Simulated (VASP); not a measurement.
# PrB6 (Pm-3m) in VASP: settings compared, part 2 of 2

VASP 6.6.1. The steps go on from the part before.

## (4) Single point, PBE, collinear spin, typed start

INCAR

```
PREC = Accurate
ENCUT = 520
EDIFF = 1E-7
ISMEAR = -1
SIGMA = 0.1
LREAL = F
LASPH = T
NELM = 150
ALGO = Normal
ISIF = 2
LWAVE = F
LCHARG = F
ISPIN = 2
MAGMOM = 2.2 0 0 0 0 0 0
LORBIT = 11
LMAXMIX = 6
GGA = PE
NBANDS = 28
```

KPOINTS

```
Automatic mesh
0
Gamma
  4 4 4
```

POSCAR

```
PrB6
1.0
    4.1362835800      0.0000000000      0.0000000000
    0.0000000000      4.1362835800      0.0000000000
    0.0000000000      0.0000000000      4.1362835800
Pr B
1 6
Direct
    0.0000000000      0.0000000000      0.0000000000
    0.5000000000      0.5000000000      0.2070000000
    0.5000000000      0.5000000000      0.7930000000
    0.2070000000      0.5000000000      0.5000000000
    0.7930000000      0.5000000000      0.5000000000
    0.5000000000      0.2070000000      0.5000000000
    0.5000000000      0.7930000000      0.5000000000
```

Potentials or basis: VASP PAW PBE potentials, release 64 (Pr, B).

Command:

```sh
$ cat potpaw_PBE.64/Pr/POTCAR potpaw_PBE.64/B/POTCAR > POTCAR
$ mpirun -np 1 vasp_std > vasp.out
```

OUTCAR:

```text
PREC = Accurate
   ENCUT = 520
   EDIFF = 1E-7
   ISMEAR = -1
   LREAL = F
   LASPH = T
   NELM = 150
   ISIF = 2
   ISPIN = 2
   LORBIT = 11
   GGA = PE

 ion  position               nearest neighbor table
   1  0.000  0.000  0.000-
   2  0.500  0.500  0.207-   3 1.71   4 1.71   5 1.71   6 1.71   7 1.71
   3  0.500  0.500  0.793-   2 1.71   4 1.71   5 1.71   6 1.71   7 1.71
   4  0.207  0.500  0.500-   5 1.71   3 1.71   2 1.71   6 1.71   7 1.71
   5  0.793  0.500  0.500-   4 1.71   3 1.71   2 1.71   6 1.71   7 1.71
   6  0.500  0.207  0.500-   7 1.71   3 1.71   4 1.71   5 1.71   2 1.71
   7  0.500  0.793  0.500-   6 1.71   3 1.71   4 1.71   5 1.71   2 1.71

  LATTYP: Found a simple cubic cell.
 ALAT       =     4.1362835800

  Lattice vectors:

 A1 = (   4.1362835800,   0.0000000000,   0.0000000000)
 A2 = (   0.0000000000,   4.1362835800,   0.0000000000)
 A3 = (   0.0000000000,   0.0000000000,   4.1362835800)

Analysis of symmetry for initial positions (statically):
=====================================================================
 Subroutine PRICEL returns:
 Original cell was already a primitive cell.

 Routine SETGRP: Setting up the symmetry group for a
 simple cubic supercell.

 Subroutine GETGRP returns: Found 48 space group operations
 (whereof 48 operations were pure point group operations)
 out of a pool of 48 trial point group operations.

The static configuration has the point symmetry O_h .

Analysis of symmetry for dynamics (positions and initial velocities):
=====================================================================
 Subroutine PRICEL returns:
 Original cell was already a primitive cell.

 Routine SETGRP: Setting up the symmetry group for a
 simple cubic supercell.

 Subroutine GETGRP returns: Found 48 space group operations
 (whereof 48 operations were pure point group operations)
 out of a pool of 48 trial point group operations.

The dynamic configuration has the point symmetry O_h .

Analysis of structural, dynamic, and magnetic symmetry:
=====================================================================
 Subroutine PRICEL returns:
 Original cell was already a primitive cell.

 Routine SETGRP: Setting up the symmetry group for a
 simple cubic supercell.

 Subroutine GETGRP returns: Found 48 space group operations
 (whereof 48 operations were pure point group operations)
 out of a pool of 48 trial point group operations.

The overall configuration has the point symmetry O_h .

 Subroutine INISYM returns: Found 48 space group operations
 (whereof 48 operations are pure point group operations),
 and found     1 'primitive' translations

----------------------------------------------------------------------------------------

                                     Primitive cell

  volume of cell :      70.7670

  direct lattice vectors                    reciprocal lattice vectors
     4.136283580  0.000000000  0.000000000     0.241762921  0.000000000  0.000000000
[... 90 lines left out ...]
   TEBEG  =    0.0;   TEEND  =   0.0 temperature during run
   PSTRESS=    0.0 pullay stress
   NELECT =      31.0000    total number of electrons
   NUPDOWN=      -1.0000    fix difference up-down
   EMIN   =  10.00;   EMAX   =-10.00  energy-range for DOS
   EFERMI =   0.00;   METHOD = LEGACY
   ISMEAR =    -1;   SIGMA  =   0.10  broadening in eV -4-tet -1-fermi 0-gaus
   EFERMI_NEDOS =   21; number of points for ismear=-14 and -15
   IALGO  =     38    algorithm
   IMIX   =      4    mixing-type and parameters
     AMIX     =   0.40;   BMIX     =  1.00
     AMIX_MAG =   1.60;   BMIX_MAG =  1.00
  volume/ion in A,a.u.               =      10.11        68.22
  Fermi-wavevector in a.u.,A,eV,Ry     =   1.243326  2.349546 21.032703  1.545860
  Thomas-Fermi vector in A             =   2.377642
   LORBIT       =     11    0 simple, 1 ext, 2 COOP (PROOUT), +10 PAW based schemes
   GGA     = PE    functional components
   LHFCALC =     F    Hartree Fock is set to
   AEXX    =    0.0000 exact exchange contribution
   IVDW    =     0    specifies the selected vdW correction
   LEPSILON=     F    determine dielectric tensor
   LRPA    =     F    only Hartree local field effects (RPA)
 spin polarized calculation
  energy-cutoff  :      520.00
  volume of cell :       70.77
 maximum number of plane-waves:      1935
 NGX is ok and might be reduce to    32
   NGX = 15   NGY = 15   NGZ = 15

 number of electron      31.0000001 magnetization       0.0004525

 number of electron      31.0000001 magnetization      -0.0000832

 Free energy of the ion-electron system (eV)
  ---------------------------------------------------
  ext. energy  EPLUGINS =         0.00000000
  ---------------------------------------------------
  free energy    TOTEN  =       -48.82111505 eV

  energy without entropy =      -48.40519862  energy(sigma->0) =      -48.61315683

 E-fermi :   7.2717     XC(G=0): -11.3647

 val. band max:        7.2611448366   @ k =   0.2500   0.2500   0.2500
 cond. band min:       7.2717598871   @ k =   0.5000   0.5000   0.0000
 fundamental gap:      0.0106150505
 Fermi energy:         7.2716701243

 spin component 1

 k-point     1 :       0.0000    0.0000    0.0000
  band No.  band energies     occupation
      1     -28.7805      1.00000
      2     -10.8409      1.00000
      3     -10.8409      1.00000
      4     -10.8409      1.00000
      5      -8.5910      1.00000
      6      -0.6672      1.00000
[... 289 lines left out ...]
     26      11.8982      0.00000
     27      11.8982      0.00000
 Fermi energy:         7.2716701243

 spin component 2

 k-point     1 :       0.0000    0.0000    0.0000
  band No.  band energies     occupation
      1     -28.7806      1.00000
      2     -10.8410      1.00000
      3     -10.8410      1.00000
      4     -10.8410      1.00000
      5      -8.5909      1.00000
      6      -0.6672      1.00000
[... 289 lines left out ...]
     26      11.8982      0.00000
     27      11.8982      0.00000
 [bands above 27 left out]

------------------------ aborting loop because EDIFF is reached ----------------------------------------

  FORCE on cell =-STRESS in cart. coord.  units (eV):
  Direction    XX          YY          ZZ          XY          YZ          ZX
  --------------------------------------------------------------------------------------
  -------------------------------------------------------------------------------------
  Total        0.0440588      0.0440588      0.0440588      0.0000000     -0.0000000     -0.0000000
  in kB        0.9974987      0.9974987      0.9974987      0.0000000     -0.0000000     -0.0000000
  external PRESSURE =       0.9974987 kB  Pullay stress =       0.0000000 kB

 VOLUME and BASIS-vectors are now :
 -----------------------------------------------------------------------------
  energy-cutoff  :      520.00
  volume of cell :       70.77
      direct lattice vectors                 reciprocal lattice vectors
     4.136283580  0.000000000  0.000000000     0.241762921  0.000000000  0.000000000
     0.000000000  4.136283580  0.000000000     0.000000000  0.241762921  0.000000000
     0.000000000  0.000000000  4.136283580     0.000000000  0.000000000  0.241762921

 POSITION                                       TOTAL-FORCE (eV/Angst)
 -----------------------------------------------------------------------------------
      0.00000      0.00000      0.00000         0.000000      0.000000      0.000000
      2.06814      2.06814      0.85621         0.000000      0.000000     -2.137973
      2.06814      2.06814      3.28007        -0.000000     -0.000000      2.137973
      0.85621      2.06814      2.06814        -2.137973      0.000000      0.000000
      3.28007      2.06814      2.06814         2.137973     -0.000000     -0.000000
      2.06814      0.85621      2.06814         0.000000     -2.137973     -0.000000
      2.06814      3.28007      2.06814        -0.000000      2.137973      0.000000
 -----------------------------------------------------------------------------------
    total drift:                                0.000000     -0.000000     -0.000000

  FREE ENERGIE OF THE ION-ELECTRON SYSTEM (eV)
  ---------------------------------------------------
  free  energy   TOTEN  =       -48.8211150485 eV

  energy  without entropy=      -48.4051986207  energy(sigma->0) =      -48.61315683

 total charge

# of ion       s       p       d       f       tot
--------------------------------------------------
    1        1.934   5.354   0.415   2.192   9.896
    2        0.698   1.397   0.000   0.000   2.096
    3        0.698   1.397   0.000   0.000   2.096
    4        0.698   1.397   0.000   0.000   2.096
    5        0.698   1.397   0.000   0.000   2.096
    6        0.698   1.397   0.000   0.000   2.096
    7        0.698   1.397   0.000   0.000   2.096
--------------------------------------------------
tot          6.123  13.739   0.415   2.192  22.470

 magnetization (x)

# of ion       s       p       d       f       tot
--------------------------------------------------
    1        0.000   0.000  -0.000  -0.000  -0.000
    2        0.000  -0.000   0.000   0.000  -0.000
    3        0.000  -0.000   0.000   0.000  -0.000
    4        0.000  -0.000   0.000   0.000  -0.000
    5        0.000  -0.000   0.000   0.000  -0.000
    6        0.000  -0.000   0.000   0.000  -0.000
    7        0.000  -0.000   0.000   0.000  -0.000
--------------------------------------------------
tot          0.000   0.000  -0.000  -0.000  -0.000
```

Wall time 58 s (1 thread of AMD EPYC 9R45 (Zen 5), shared host); peak memory 0.19 GiB.

Results:

```
Free energy                                           : -48.8211 eV
Pressure                                              : 0.1 GPa
Largest force                                         : 2.138 eV/Å
Band gap on the k mesh                                : none (metal or under the smearing width)
Net moment                                            : 0.00 μB per cell
Valence electrons inside the program's atomic spheres : Pr 9.90; B 2.10
```

Forces on the atoms (eV/Å):
```
Pr   0.000  0.000  0.000
B    0.000  0.000 -2.138
B    0.000  0.000  2.138
B   -2.138  0.000  0.000
B    2.138  0.000  0.000
B    0.000 -2.138  0.000
B    0.000  2.138  0.000
```

Caveat: the k mesh is coarse (spacing up to 0.38 Å⁻¹), so the values aren't converged; the magnetic or orbital state may not be the lowest; spin-orbit coupling is left out, which moves the levels of the heavy elements; without U or exact exchange the f levels are misplaced, which can shift volumes; forces of over 1 eV/Å show positions far from the minimum, so gaps and moduli don't describe the material at rest.
